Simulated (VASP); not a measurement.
# NaHg3 (P1) in VASP: further runs

The runs below take NaHg3 through single point, with PBEsol.

Program: VASP 6.6.1. These are calculated values, not measurements. Logs are shortened: lines on timing, memory, paths and dates and some standing lists are left out, and cuts for length are marked.

## Step 1: The cell of the first run

The typed cell holds 8 atoms: a = 9.281 Å, b = 4.641 Å, c = 4.641 Å, α = 90.00°, β = 90.00°, γ = 90.00°.

## Step 2: Single point, PBEsol

Input file INCAR:

```
SYSTEM = NaHg3
PREC = Accurate
ENCUT = 400
EDIFF = 1E-6
ISMEAR = -1
SIGMA = 0.1
LREAL = .FALSE.
LASPH = .TRUE.
NELM = 120
ALGO = Normal
ISIF = 2
LWAVE = .FALSE.
LCHARG = .FALSE.
GGA = PS
NBANDS = 53
GGA_COMPAT = .FALSE.
```

Input file KPOINTS:

```
regular mesh
0
G
  1 2 2
  0 0 0
```

Input file POSCAR:

```
NaHg3
1.0
    9.2812600000      0.0000000000      0.0000000000
    0.0000000000      4.6406300000      0.0000000000
    0.0000000000      0.0000000000      4.6406300000
Na Hg
2 6
Direct
    0.0212832094      0.0285383666     -0.1383749620
    0.4843955454      0.0634911639     -0.0330282742
   -0.0012322680      0.5084607047      0.5006848208
    0.2537616660     -0.0292468910      0.4920079817
    0.2399545967      0.5224919892      0.0354563928
    0.4845035049      0.5148596204      0.5182850173
    0.7413179892      0.0043991872      0.5105179685
    0.7491672467      0.4853302246     -0.0026601992
```

Potentials or basis: VASP PAW PBE potentials, release 64 (Na_pv, Hg).

Run with:

```bash
cat potpaw_PBE.64/Na_pv/POTCAR potpaw_PBE.64/Hg/POTCAR > POTCAR
mpirun -np 1 vasp_std > vasp.out
```

OUTCAR:

```text
SYSTEM = NaHg3
   PREC = Accurate
   ENCUT = 400
   EDIFF = 1E-6
   ISMEAR = -1
   LREAL = .FALSE.
   LASPH = .TRUE.
   NELM = 120
   ISIF = 2
   GGA = PS

 ion  position               nearest neighbor table
   1  0.021  0.029  0.862-   4 2.77   3 2.79   3 2.95   7 3.07   5 3.17   5 3.21
   2  0.484  0.063  0.967-   6 2.95   4 3.10   5 3.13   8 3.14   7 3.20   4 3.27   6 3.29   6 3.31

   3  0.999  0.508  0.501-   1 2.79   1 2.95   5 3.11   4 3.19   8 3.27   8 3.29   7 3.32   5 3.34
                             7 3.34   4 3.44
   4  0.254  0.971  0.492-   1 2.77   5 2.97   6 3.01   2 3.10   3 3.19   2 3.27   5 3.27   6 3.31
                             5 3.33   3 3.44   5 3.60
   5  0.240  0.522  0.035-   4 2.97   3 3.11   2 3.13   1 3.17   6 3.19   1 3.21   4 3.27   6 3.30
                             4 3.33   3 3.34   4 3.60
   6  0.485  0.515  0.518-   2 2.95   4 3.01   5 3.19   2 3.29   7 3.29   5 3.30   2 3.31   4 3.31
                             8 3.32   7 3.36   8 3.45
   7  0.741  0.004  0.511-   1 3.07   8 3.18   2 3.20   8 3.26   6 3.29   8 3.30   3 3.32   3 3.34
                             6 3.36   8 3.39
   8  0.749  0.485  0.997-   2 3.14   7 3.18   7 3.26   3 3.27   3 3.29   7 3.30   6 3.32   7 3.39
                             6 3.45

  LATTYP: Found a simple tetragonal cell.
 ALAT       =     4.6406300000
 C/A-ratio  =     2.0000000000

  Lattice vectors:

 A1 = (   0.0000000000,   4.6406300000,   0.0000000000)
 A2 = (   0.0000000000,   0.0000000000,   4.6406300000)
 A3 = (   9.2812600000,   0.0000000000,   0.0000000000)

Analysis of symmetry for initial positions (statically):
=====================================================================
 Subroutine PRICEL returns:
 Original cell was already a primitive cell.

 Routine SETGRP: Setting up the symmetry group for a
 simple tetragonal supercell.

 Subroutine GETGRP returns: Found  1 space group operations
 (whereof  1 operations were pure point group operations)
 out of a pool of 16 trial point group operations.

The static configuration has the point symmetry C_1 .

Analysis of symmetry for dynamics (positions and initial velocities):
=====================================================================
 Subroutine PRICEL returns:
 Original cell was already a primitive cell.

 Routine SETGRP: Setting up the symmetry group for a
 simple tetragonal supercell.

 Subroutine GETGRP returns: Found  1 space group operations
 (whereof  1 operations were pure point group operations)
 out of a pool of 16 trial point group operations.

The dynamic configuration has the point symmetry C_1 .

 Subroutine INISYM returns: Found  1 space group operations
 (whereof  1 operations are pure point group operations),
 and found     1 'primitive' translations

----------------------------------------------------------------------------------------

                                     Primitive cell

  volume of cell :     199.8761

  direct lattice vectors                    reciprocal lattice vectors
     9.281260000  0.000000000  0.000000000     0.107743992  0.000000000  0.000000000
     0.000000000  4.640630000  0.000000000     0.000000000  0.215487983  0.000000000
     0.000000000  0.000000000  4.640630000     0.000000000  0.000000000  0.215487983

  length of vectors
     9.281260000  4.640630000  4.640630000     0.107743992  0.215487983  0.215487983

  position of ions in fractional coordinates (direct lattice)
     0.021283209  0.028538367  0.861625038
     0.484395545  0.063491164  0.966971726
     0.998767732  0.508460705  0.500684821
     0.253761666  0.970753109  0.492007982
     0.239954597  0.522491989  0.035456393
     0.484503505  0.514859620  0.518285017
     0.741317989  0.004399187  0.510517968
     0.749167247  0.485330225  0.997339801

  ion indices of the primitive-cell ions
   primitive index   ion index
                 1           1
                 2           2
                 3           3
                 4           4
                 5           5
                 6           6
                 7           7
                 8           8

----------------------------------------------------------------------------------------

 KPOINTS: regular mesh

Automatic generation of k-mesh.
 Grid dimensions read from file:
 generate k-points for:    1    2    2

 Generating k-lattice:

  Cartesian coordinates                     Fractional coordinates (reciprocal lattice)
     0.107743992  0.000000000  0.000000000     1.000000000  0.000000000  0.000000000
     0.000000000  0.107743992  0.000000000     0.000000000  0.500000000  0.000000000
     0.000000000  0.000000000  0.107743992     0.000000000  0.000000000  0.500000000

  Length of vectors
     0.107743992  0.107743992  0.107743992

  Shift w.r.t. Gamma in fractional coordinates (k-lattice)
     0.000000000  0.000000000  0.000000000

 Subroutine IBZKPT returns following result:
 ===========================================

 Found      4 irreducible k-points:

 Following reciprocal coordinates:
            Coordinates               Weight
  0.000000  0.000000  0.000000      1.000000
  0.000000  0.500000  0.000000      1.000000
  0.000000  0.000000  0.500000      1.000000
  0.000000  0.500000  0.500000      1.000000
   k-points           NKPTS =      4   k-points in BZ     NKDIM =      4   number of bands    NBANDS=     53
   number of dos      NEDOS =    301   number of ions     NIONS =      8
   total plane-waves  NPLWV =  57600
   dimension x,y,z NGX =    64 NGY =   30 NGZ =   30
   dimension x,y,z NGXF=   128 NGYF=   60 NGZF=   60
   ions per type =               2   6
   NGX,Y,Z   is equivalent  to a cutoff of  11.46, 10.75, 10.75 a.u.
   NGXF,Y,Z  is equivalent  to a cutoff of  22.93, 21.49, 21.49 a.u.
 SYSTEM =  NaHg3
   PREC   = accura    normal or accurate (medium, high low for compatibility)
   ISTART =      0    job   : 0-new  1-cont  2-samecut
   ICHARG =      2    charge: 1-file 2-atom 10-const
   ISPIN  =      1    spin polarized calculation?
   LNONCOLLINEAR =      F non collinear calculations
   LSORBIT =      F    spin-orbit coupling
   LASPH  =      T    aspherical Exc in radial PAW
   ENCUT  =  400.0 eV  29.40 Ry    5.42 a.u.  15.14  7.57  7.57*2*pi/ulx,y,z
   NELM   =    120;   NELMIN=  2; NELMDL= -5     # of ELM steps
   EDIFF  = 0.1E-05   stopping-criterion for ELM
   LREAL  =      F    real-space projection
   EDIFFG = 0.1E-04   stopping-criterion for IOM
   NSW    =      0    number of steps for IOM
   IBRION =     -1    ionic relax: 0-MD 1-quasi-New 2-CG
   NFREE  =      0    steps in history (QN), initial steepest desc. (CG)
   ISIF   =      2    stress and relaxation
   ISYM   =      2    0-nonsym 1-usesym 2-fastsym
   POTIM  = 0.5000    time-step for ionic-motion
   TEBEG  =    0.0;   TEEND  =   0.0 temperature during run
   PSTRESS=    0.0 pullay stress
   NELECT =      86.0000    total number of electrons
   NUPDOWN=      -1.0000    fix difference up-down
   EMIN   =  10.00;   EMAX   =-10.00  energy-range for DOS
   EFERMI =   0.00;   METHOD = LEGACY
   ISMEAR =    -1;   SIGMA  =   0.10  broadening in eV -4-tet -1-fermi 0-gaus
   EFERMI_NEDOS =   21; number of points for ismear=-14 and -15
   IALGO  =     38    algorithm
   IMIX   =      4    mixing-type and parameters
     AMIX     =   0.40;   BMIX     =  1.00
     AMIX_MAG =   1.60;   BMIX_MAG =  1.00
  volume/ion in A,a.u.               =      24.98       168.60
  Fermi-wavevector in a.u.,A,eV,Ry     =   1.235911  2.335534 20.782589  1.527477
  Thomas-Fermi vector in A             =   2.370542
   LORBIT       =      0    0 simple, 1 ext, 2 COOP (PROOUT), +10 PAW based schemes
   GGA     = PS    functional components
   LHFCALC =     F    Hartree Fock is set to
   AEXX    =    0.0000 exact exchange contribution
   IVDW    =     0    specifies the selected vdW correction
   LEPSILON=     F    determine dielectric tensor
   LRPA    =     F    only Hartree local field effects (RPA)
 non-spin polarized calculation
  energy-cutoff  :      400.00
  volume of cell :      199.88
 maximum number of plane-waves:      3679
 NGX is ok and might be reduce to    64
   NGX = 31   NGY = 15   NGZ = 15

 number of electron      85.9999982 magnetization

 Free energy of the ion-electron system (eV)
  ---------------------------------------------------
  ext. energy  EPLUGINS =         0.00000000
  ---------------------------------------------------
  free energy    TOTEN  =        -7.41877361 eV

  energy without entropy =       -7.27112586  energy(sigma->0) =       -7.34494974

 E-fermi :   1.6433     XC(G=0):  -9.9652

 val. band max:        1.5515982588   @ k =   0.0000   0.0000   0.0000
 cond. band min:       1.7703535896   @ k =   0.0000   0.0000   0.5000
 fundamental gap:      0.2187553309
 Fermi energy:         1.6432520115

 k-point     1 :       0.0000    0.0000    0.0000
  band No.  band energies     occupation
      1     -21.9118      2.00000
      2     -21.9084      2.00000
      3     -21.8876      2.00000
      4     -21.8838      2.00000
      5     -21.8770      2.00000
      6     -21.8733      2.00000
[... 45 lines left out ...]
     52       6.8679      0.00000
     53       7.2713      0.00000

 k-point     2 :       0.0000    0.5000    0.0000
  band No.  band energies     occupation
      1     -21.9121      2.00000
      2     -21.9100      2.00000
      3     -21.8873      2.00000
      4     -21.8846      2.00000
      5     -21.8768      2.00000
      6     -21.8749      2.00000
[... 45 lines left out ...]
     52       6.5535      0.00000
     53       6.7935      0.00000

 k-point     3 :       0.0000    0.0000    0.5000
  band No.  band energies     occupation
      1     -21.9119      2.00000
      2     -21.9088      2.00000
      3     -21.8888      2.00000
      4     -21.8854      2.00000
      5     -21.8772      2.00000
      6     -21.8737      2.00000
[... 45 lines left out ...]
     52       6.6314      0.00000
     53       6.7955      0.00000

 k-point     4 :       0.0000    0.5000    0.5000
  band No.  band energies     occupation
      1     -21.9119      2.00000
      2     -21.9104      2.00000
      3     -21.8884      2.00000
      4     -21.8855      2.00000
      5     -21.8770      2.00000
      6     -21.8751      2.00000
[... 45 lines left out ...]
     52       6.8008      0.00000
     53       6.8286      0.00000

------------------------ aborting loop because EDIFF is reached ----------------------------------------

  FORCE on cell =-STRESS in cart. coord.  units (eV):
  Direction    XX          YY          ZZ          XY          YZ          ZX
  --------------------------------------------------------------------------------------
  -------------------------------------------------------------------------------------
  Total       -3.0627214     -2.9564850     -3.7209904     -0.2436532     -0.0881724     -0.4216300
  in kB      -24.5503253    -23.6987495    -29.8269127     -1.9530879     -0.7067773     -3.3797242
  external PRESSURE =     -26.0253292 kB  Pullay stress =       0.0000000 kB

 VOLUME and BASIS-vectors are now :
 -----------------------------------------------------------------------------
  energy-cutoff  :      400.00
  volume of cell :      199.88
      direct lattice vectors                 reciprocal lattice vectors
     9.281260000  0.000000000  0.000000000     0.107743992  0.000000000  0.000000000
     0.000000000  4.640630000  0.000000000     0.000000000  0.215487983  0.000000000
     0.000000000  0.000000000  4.640630000     0.000000000  0.000000000  0.215487983

 POSITION                                       TOTAL-FORCE (eV/Angst)
 -----------------------------------------------------------------------------------
      0.19754      0.13244      3.99848        -0.447387     -0.177471      1.176257
      4.49580      0.29464      4.48736         0.145245     -0.385457      0.351007
      9.26982      2.35958      2.32349        -0.187848      0.149016     -0.576607
      2.35523      4.50491      2.28323         0.319630      0.394458     -0.382895
      2.22708      2.42469      0.16454        -0.085965     -0.183575     -0.230444
      4.49680      2.38927      2.40517         0.284565      0.115485     -0.129045
      6.88037      0.02042      2.36913        -0.062909     -0.044830     -0.335403
      6.95322      2.25224      4.62828         0.034669      0.132374      0.127129
 -----------------------------------------------------------------------------------
    total drift:                               -0.001893      0.000114      0.000311

  FREE ENERGIE OF THE ION-ELECTRON SYSTEM (eV)
  ---------------------------------------------------
  free  energy   TOTEN  =        -7.4187736118 eV

  energy  without entropy=       -7.2711258583  energy(sigma->0) =       -7.34494974
```

Run time: 32 s. Hardware: 1 thread of AMD EPYC 7R43 (Zen 3), shared host; peak memory 0.19 GiB.

What came out:

- Free energy: -7.4188 eV
- Pressure: -2.6 GPa
- Largest force: 1.271 eV/Å
- Band gap on the k mesh: zero (bands 43 and 44 overlap by 1.53 eV)

Forces on the atoms (eV/Å):
```
Na  -0.447 -0.177  1.176
Na   0.145 -0.385  0.351
Hg  -0.188  0.149 -0.577
Hg   0.320  0.394 -0.383
Hg  -0.086 -0.184 -0.230
Hg   0.285  0.115 -0.129
Hg  -0.063 -0.045 -0.335
Hg   0.035  0.132  0.127
```

Caveat: the k points lie up to 0.68 Å⁻¹ apart, too coarse for converged energies and pressures of a metal; the PAW data sets were made with another functional, which shifts forces and pressure a little; spin-orbit coupling is left out, which moves the levels of the heavy elements.

(Continued in part 2 of 2.)

The gap in the log of VASP goes by the Fermi energy; the results here count the filled bands.